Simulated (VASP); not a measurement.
The system is BiPt.

```
CELL_PARAMETERS angstrom
4.31500 0.00000 0.00000
-2.15750 3.73690 0.00000
0.00000 0.00000 5.49000
ATOMIC_POSITIONS crystal
Bi 0.33333 0.66667 0.25000
Bi 0.66667 0.33333 0.75000
Pt 0.00000 0.00000 0.00000
Pt 0.00000 0.00000 0.50000
```

```yaml
Program: VASP 6.6.1
Task: relaxation of cell and atoms
Functional: PBE
Potentials_or_basis: VASP PAW PBE potentials, release 64 (Bi_d, Pt)
Cutoff: 600 eV
k_mesh: 6 × 6 × 4
Occupations: gaussian, width 0.1 eV
Spin: no spin polarisation
```

At the start: pressure 8.3 GPa; volume 22.13 Å³/atom.

Problem. How do energy, volume and symmetry change on relaxing?

Solution. Over 5 steps the energy falls by 36.3 meV/atom and the volume is 23.60 Å³/atom (+6.7 %); space group P6_3/mmc (No. 194, to 0.05 Å).

The path:
| step | energy change (eV) | largest force (eV/Å) | pressure (GPa) | volume (Å³) |
| --- | --- | --- | --- | --- |
| 1 | 0.0000 | 0.0000 | 8.34 | 88.52 |
| 2 | 0.1214 | 0.0000 | -8.08 | 104.13 |
| 3 | -0.1451 | 0.0000 | -0.18 | 94.69 |
| 4 | -0.1452 | 0.0000 | -0.03 | 94.54 |
| 5 | -0.1451 | 0.0000 | 0.12 | 94.42 |

Final structure:
```yaml
crystal:
  lattice:
    - [4.40674, 0.00000, 0.00000]
    - [-2.20337, 3.81635, 0.00000]
    - [0.00000, 0.00000, 5.61405]
  atoms:
    - { symbol: Bi, position: [0.33333, 0.66667, 0.25000] }
    - { symbol: Bi, position: [0.66667, 0.33333, 0.75000] }
    - { symbol: Pt, position: [0.00000, 0.00000, 0.00000] }
    - { symbol: Pt, position: [0.00000, 0.00000, 0.50000] }
```

Caveat: the relaxation stopped at a loose force limit of 0.05 eV/Å, so its end isn't a converged minimum.

Run time: the PBE cell relaxation behind this (4 atoms in its input) took 3 min on one MPI rank of Intel Xeon 6975P-C (Granite Rapids). The command was `mpirun -np 1 vasp_std > vasp.out`. The host was shared with other jobs.
